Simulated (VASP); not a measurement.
# LaTiO3 (Pm-3m) in VASP: single point with r2SCAN

Aim: the single point of LaTiO3 with r2SCAN.

Program: VASP 6.6.1. These are calculated values, not measurements. Logs are shortened: lines on timing, memory, paths and dates and some standing lists are left out, and cuts for length are marked.

### 1 The cell of the first run

It takes space group Pm-3m (No. 221, cubic). Conventional cell: a = 3.934 Å, b = 3.934 Å, c = 3.934 Å, α = 90.00°, β = 90.00°, γ = 90.00°. O (site symmetry 4/mmm) has 2 Ti at 1.97 Å within 2.6 Å. O (site symmetry 4/mmm) has 2 Ti at 1.97 Å within 2.6 Å. Ti (site symmetry m-3m) has 6 O at 1.97 Å within 2.6 Å. Within 3.7 Å of La (site symmetry m-3m) lie 12 O at 2.78 Å and 8 Ti at 3.41 Å.

### 2 Single point, r2SCAN, collinear spin

POSCAR reads:

```
LaTiO3
1.0
    3.9341227057      0.0000000000      0.0000000000
    0.0000000000      3.9341227057      0.0000000000
    0.0000000000      0.0000000000      7.8682455308
O Ti La
6 2 2
Direct
    0.5000000000      0.5000000000     -0.0000000012
    0.5000000000      0.5000000000      0.5000000012
    0.0000000000      0.5000000000      0.2500000000
    0.0000000000      0.5000000000      0.7500000000
    0.5000000000      0.0000000000      0.2500000000
    0.5000000000      0.0000000000      0.7500000000
    0.5000000000      0.5000000000      0.2500000000
    0.5000000000      0.5000000000      0.7500000000
    0.0000000000      0.0000000000      0.0000000786
    0.0000000000      0.0000000000      0.4999999214
```

INCAR.step1 reads:

```
  ALGO = Normal
  EDIFF = 1E-4
  ENCUT = 520
  GGA = PE
  ISMEAR = -1
  ISPIN = 2
  LASPH = True
  LCHARG = False
  LMAXMIX = 6
  LREAL = False
  LWAVE = True
  MAGMOM = 0 0 0 0 0 0 1 -1 0 0
  NBANDS = 56
  NELM = 150
  PREC = Accurate
  SIGMA = 0.1
```

INCAR.step2 reads:

```
  ALGO = Normal
  EDIFF = 1E-7
  ENCUT = 520
  ISIF = 2
  ISMEAR = -1
  ISPIN = 2
  ISTART = 1
  LASPH = True
  LCHARG = False
  LMAXMIX = 6
  LMIXTAU = True
  LORBIT = 11
  LREAL = False
  LWAVE = False
  MAGMOM = 0 0 0 0 0 0 1 -1 0 0
  METAGGA = R2SCAN
  NBANDS = 56
  NELM = 150
  PREC = Accurate
  SIGMA = 0.1
```

KPOINTS reads:

```
k-points
0
Gamma
  6 6 3
```

Potentials or basis: VASP PAW PBE potentials, release 64 (O, Ti_sv, La).

Command:

```bash
cat potpaw_PBE.64/O/POTCAR potpaw_PBE.64/Ti_sv/POTCAR potpaw_PBE.64/La/POTCAR > POTCAR
cp INCAR.step1 INCAR
mpirun -np 1 vasp_std > vasp.out
cp INCAR.step2 INCAR
mpirun -np 1 vasp_std > vasp.out
```

OUTCAR:

```text
EDIFF = 1E-7
   ENCUT = 520
   ISIF = 2
   ISMEAR = -1
   ISPIN = 2
   ISTART = 1
   LASPH = True
   LORBIT = 11
   LREAL = False
   METAGGA = R2SCAN
   NELM = 150
   PREC = Accurate

 ion  position               nearest neighbor table
   1  0.500  0.500  1.000-   8 1.97   7 1.97   9 2.78   9 2.78   9 2.78   9 2.78
   2  0.500  0.500  0.500-   8 1.97   7 1.97  10 2.78  10 2.78  10 2.78  10 2.78
   3  0.000  0.500  0.250-   7 1.97   7 1.97  10 2.78   9 2.78  10 2.78   9 2.78
   4  0.000  0.500  0.750-   8 1.97   8 1.97  10 2.78   9 2.78  10 2.78   9 2.78
   5  0.500  0.000  0.250-   7 1.97   7 1.97  10 2.78   9 2.78   9 2.78  10 2.78
   6  0.500  0.000  0.750-   8 1.97   8 1.97  10 2.78   9 2.78   9 2.78  10 2.78
   7  0.500  0.500  0.250-   3 1.97   5 1.97   5 1.97   3 1.97   1 1.97   2 1.97
   8  0.500  0.500  0.750-   4 1.97   6 1.97   6 1.97   4 1.97   1 1.97   2 1.97
   9  0.000  0.000  0.000-   3 2.78   5 2.78   3 2.78   5 2.78   1 2.78   1 2.78   1 2.78   1 2.78
                             4 2.78   6 2.78   6 2.78   4 2.78
  10  0.000  0.000  0.500-   3 2.78   5 2.78   3 2.78   5 2.78   2 2.78   2 2.78   2 2.78   2 2.78
                             4 2.78   6 2.78   6 2.78   4 2.78

  LATTYP: Found a simple tetragonal cell.
 ALAT       =     3.9341227057
 C/A-ratio  =     2.0000000303

  Lattice vectors:

 A1 = (   3.9341227057,   0.0000000000,   0.0000000000)
 A2 = (   0.0000000000,   3.9341227057,   0.0000000000)
 A3 = (   0.0000000000,   0.0000000000,   7.8682455308)

Analysis of symmetry for initial positions (statically):
=====================================================================
 Subroutine PRICEL returns following result:

  LATTYP: Found a simple cubic cell.
 ALAT       =     3.9341227057
[... 12 lines left out ...]
 Subroutine GETGRP returns: Found 16 space group operations
 (whereof 16 operations were pure point group operations)
 out of a pool of 16 trial point group operations.

The static configuration has the point symmetry D_4h.

Analysis of symmetry for dynamics (positions and initial velocities):
=====================================================================
 Subroutine PRICEL returns following result:

  LATTYP: Found a simple cubic cell.
 ALAT       =     3.9341227057
[... 12 lines left out ...]
 Subroutine GETGRP returns: Found 16 space group operations
 (whereof 16 operations were pure point group operations)
 out of a pool of 16 trial point group operations.

The dynamic configuration has the point symmetry D_4h.

Analysis of structural, dynamic, and magnetic symmetry:
=====================================================================
 Subroutine PRICEL returns following result:

  LATTYP: Found a simple cubic cell.
 ALAT       =     3.9341227057
[... 12 lines left out ...]
 Subroutine GETGRP returns: Found 16 space group operations
 (whereof 16 operations were pure point group operations)
 out of a pool of 16 trial point group operations.

The overall configuration has the point symmetry D_4h.

 Subroutine INISYM returns: Found 16 space group operations
 (whereof 16 operations are pure point group operations),
 and found     2 'primitive' translations

----------------------------------------------------------------------------------------

                                     Primitive cell

  volume of cell :      60.8897

  direct lattice vectors                    reciprocal lattice vectors
     3.934122706  0.000000000  0.000000000     0.254186276  0.000000000  0.000000000
     0.000000000  3.934122706  0.000000000     0.000000000  0.254186276  0.000000000
     0.000000000  0.000000000  3.934122765     0.000000000  0.000000000  0.254186272

  length of vectors
     3.934122706  3.934122706  3.934122765     0.254186276  0.254186276  0.254186272

  position of ions in fractional coordinates (direct lattice)
     0.500000000  0.500000000  0.999999998
     0.000000000  0.500000000  0.500000000
     0.500000000  0.000000000  0.500000000
     0.500000000  0.500000000  0.500000000
     0.000000000  0.000000000  0.000000157
[... 67 lines left out ...]
   ISTART =      1    job   : 0-new  1-cont  2-samecut
   ICHARG =      0    charge: 1-file 2-atom 10-const
   ISPIN  =      2    spin polarized calculation?
   LNONCOLLINEAR =      F non collinear calculations
   LSORBIT =      F    spin-orbit coupling
   LASPH  =      T    aspherical Exc in radial PAW
   ENCUT  =  520.0 eV  38.22 Ry    6.18 a.u.   7.31  7.31 14.63*2*pi/ulx,y,z
   NELM   =    150;   NELMIN=  2; NELMDL=  0     # of ELM steps
   EDIFF  = 0.1E-06   stopping-criterion for ELM
   LREAL  =      F    real-space projection
   EDIFFG = 0.1E-05   stopping-criterion for IOM
   NSW    =      0    number of steps for IOM
   IBRION =     -1    ionic relax: 0-MD 1-quasi-New 2-CG
   NFREE  =      0    steps in history (QN), initial steepest desc. (CG)
   ISIF   =      2    stress and relaxation
   ISYM   =      2    0-nonsym 1-usesym 2-fastsym
   POTIM  = 0.5000    time-step for ionic-motion
   TEBEG  =    0.0;   TEEND  =   0.0 temperature during run
   PSTRESS=    0.0 pullay stress
   NELECT =      82.0000    total number of electrons
   NUPDOWN=      -1.0000    fix difference up-down
   EMIN   =  10.00;   EMAX   =-10.00  energy-range for DOS
   EFERMI =   0.00;   METHOD = LEGACY
   ISMEAR =    -1;   SIGMA  =   0.10  broadening in eV -4-tet -1-fermi 0-gaus
   EFERMI_NEDOS =   21; number of points for ismear=-14 and -15
   IALGO  =     38    algorithm
   IMIX   =      4    mixing-type and parameters
     AMIX     =   0.40;   BMIX     =  1.00
     AMIX_MAG =   1.60;   BMIX_MAG =  1.00
  volume/ion in A,a.u.               =      12.18        82.18
  Fermi-wavevector in a.u.,A,eV,Ry     =   1.434900  2.711567 28.013541  2.058937
  Thomas-Fermi vector in A             =   2.554257
   LORBIT       =     11    0 simple, 1 ext, 2 COOP (PROOUT), +10 PAW based schemes
   METAGGA = R2SCAN    functional components
   LHFCALC =     F    Hartree Fock is set to
   AEXX    =    0.0000 exact exchange contribution
   IVDW    =     0    specifies the selected vdW correction
   LEPSILON=     F    determine dielectric tensor
   LRPA    =     F    only Hartree local field effects (RPA)
 spin polarized calculation
  energy-cutoff  :      520.00
  volume of cell :      121.78
 maximum number of plane-waves:      3321
 NGX is ok and might be reduce to    30
   NGX = 15   NGY = 15   NGZ = 29

 number of electron      81.9999984 magnetization       0.0000000

 Free energy of the ion-electron system (eV)
  ---------------------------------------------------
  ext. energy  EPLUGINS =         0.00000000
  ---------------------------------------------------
  free energy    TOTEN  =      -156.28761195 eV

  energy without entropy =     -156.14427084  energy(sigma->0) =     -156.21594140

 E-fermi :  10.9494     XC(G=0): -12.3219

 val. band max:       10.8989168185   @ k =   0.1667   0.1667   0.3333
 cond. band min:      11.0082768870   @ k =   0.1667   0.1667   0.3333
 fundamental gap:      0.1093600686
 Fermi energy:        10.9494240359

 spin component 1

 k-point     1 :       0.0000    0.0000    0.0000
  band No.  band energies     occupation
      1     -49.7543      1.00000
      2     -49.7524      1.00000
      3     -25.1860      1.00000
      4     -25.0501      1.00000
      5     -25.0501      1.00000
      6     -25.0501      1.00000
[... 1109 lines left out ...]
     52      12.3299      0.00000
     53      12.3299      0.00000
 Fermi energy:        10.9494240359

 spin component 2

 k-point     1 :       0.0000    0.0000    0.0000
  band No.  band energies     occupation
      1     -49.7543      1.00000
      2     -49.7524      1.00000
      3     -25.1860      1.00000
      4     -25.0501      1.00000
      5     -25.0501      1.00000
      6     -25.0501      1.00000
[... 1109 lines left out ...]
     52      12.3299      0.00000
     53      12.3299      0.00000
 [bands above 53 left out]

------------------------ aborting loop because EDIFF is reached ----------------------------------------

  FORCE on cell =-STRESS in cart. coord.  units (eV):
  Direction    XX          YY          ZZ          XY          YZ          ZX
  --------------------------------------------------------------------------------------
  -------------------------------------------------------------------------------------
  Total        0.2889352      0.2889352      0.2891108      0.0000000      0.0000000     -0.0000000
  in kB        3.8013451      3.8013451      3.8036561      0.0000000      0.0000000     -0.0000000
  external PRESSURE =       3.8021155 kB  Pullay stress =       0.0000000 kB

 VOLUME and BASIS-vectors are now :
 -----------------------------------------------------------------------------
  energy-cutoff  :      520.00
  volume of cell :      121.78
      direct lattice vectors                 reciprocal lattice vectors
     3.934122706  0.000000000  0.000000000     0.254186276  0.000000000  0.000000000
     0.000000000  3.934122706  0.000000000     0.000000000  0.254186276  0.000000000
     0.000000000  0.000000000  7.868245531     0.000000000  0.000000000  0.127093136

 POSITION                                       TOTAL-FORCE (eV/Angst)
 -----------------------------------------------------------------------------------
      1.96706      1.96706      7.86825         0.000000     -0.000000      0.000000
      1.96706      1.96706      3.93412         0.000000     -0.000000      0.000000
      0.00000      1.96706      1.96706         0.000000     -0.000000      0.000000
      0.00000      1.96706      5.90118         0.000000     -0.000000      0.000000
      1.96706      0.00000      1.96706        -0.000000     -0.000000      0.000000
      1.96706      0.00000      5.90118        -0.000000     -0.000000      0.000000
      1.96706      1.96706      1.96706         0.000000      0.000000     -0.000000
      1.96706      1.96706      5.90118         0.000000      0.000000     -0.000000
      0.00000      0.00000      0.00000         0.000000      0.000000      0.000000
      0.00000      0.00000      3.93412         0.000000      0.000000      0.000000
 -----------------------------------------------------------------------------------
    total drift:                                0.000000      0.000000      0.000000

  FREE ENERGIE OF THE ION-ELECTRON SYSTEM (eV)
  ---------------------------------------------------
  free  energy   TOTEN  =      -156.2876119541 eV

  energy  without entropy=     -156.1442708390  energy(sigma->0) =     -156.21594140

 total charge

# of ion       s       p       d       f       tot
--------------------------------------------------
    1        1.567   3.517   0.000   0.000   5.084
    2        1.567   3.517   0.000   0.000   5.084
    3        1.567   3.517   0.000   0.000   5.084
    4        1.567   3.517   0.000   0.000   5.084
    5        1.567   3.517   0.000   0.000   5.084
    6        1.567   3.517   0.000   0.000   5.084
    7        2.207   6.286   1.894   0.000  10.387
    8        2.207   6.286   1.894   0.000  10.387
    9        1.971   5.708   0.481   0.224   8.384
   10        1.971   5.708   0.481   0.224   8.384
--------------------------------------------------
tot         17.760  45.092   4.749   0.447  68.048

 magnetization (x)

# of ion       s       p       d       f       tot
--------------------------------------------------
    1        0.000   0.000   0.000   0.000   0.000
    2        0.000   0.000   0.000   0.000   0.000
    3       -0.000  -0.000   0.000   0.000  -0.000
    4        0.000   0.000   0.000   0.000   0.000
    5       -0.000  -0.000   0.000   0.000  -0.000
    6        0.000   0.000   0.000   0.000   0.000
    7        0.000   0.000   0.000   0.000   0.000
    8       -0.000  -0.000  -0.000   0.000  -0.000
    9        0.000   0.000   0.000   0.000   0.000
   10        0.000   0.000   0.000   0.000   0.000
--------------------------------------------------
tot          0.000   0.000   0.000   0.000   0.000
```

Wall time 32 min (1 thread of AMD EPYC 9755, shared host); peak memory 0.39 GiB.

What came out:

* Free energy: -156.2876 eV
* Pressure: 0.4 GPa
* Band gap on the k mesh: zero (filled and empty bands overlap)
* Net moment: 0.00 μB per cell
* Valence electrons inside the program's atomic spheres: O 5.08; Ti 10.39; La 8.38

Levels at points of the mesh, in eV from the Fermi level:
Spin up:
```csv
k point,band 38,band 39,band 40,band 41,band 42,band 43,band 44,band 45
"(0.00, 0.00, 0.00)",-4.21,-4.21,-4.21,-0.76,-0.76,-0.76,-0.54,-0.17
"(0.50, 0.00, 0.00)",-4.68,-4.68,-4.26,-0.54,0.90,0.95,0.95,1.02
"(0.50, 0.50, 0.00)",-4.22,-4.22,-4.22,0.95,0.95,1.00,1.00,1.00
```
Spin down:
```
           k point  band 38  band 39  band 40  band 41  band 42  band 43  band 44  band 45
(0.00, 0.00, 0.00)    -4.21    -4.21    -4.21    -0.76    -0.76    -0.76    -0.54    -0.17
(0.50, 0.00, 0.00)    -4.68    -4.68    -4.26    -0.54     0.90     0.95     0.95     1.02
(0.50, 0.50, 0.00)    -4.22    -4.22    -4.22     0.95     0.95     1.00     1.00     1.00
```

Caveat: the PAW data sets were made with another functional, which shifts forces and pressure a little; spin-orbit coupling is left out, which moves the levels of the heavy elements; semilocal functionals often make such compounds metallic where correlation or magnetic order opens a gap, which also shifts bond lengths.

The gap in the log of VASP goes by the Fermi energy; the results here count the filled bands.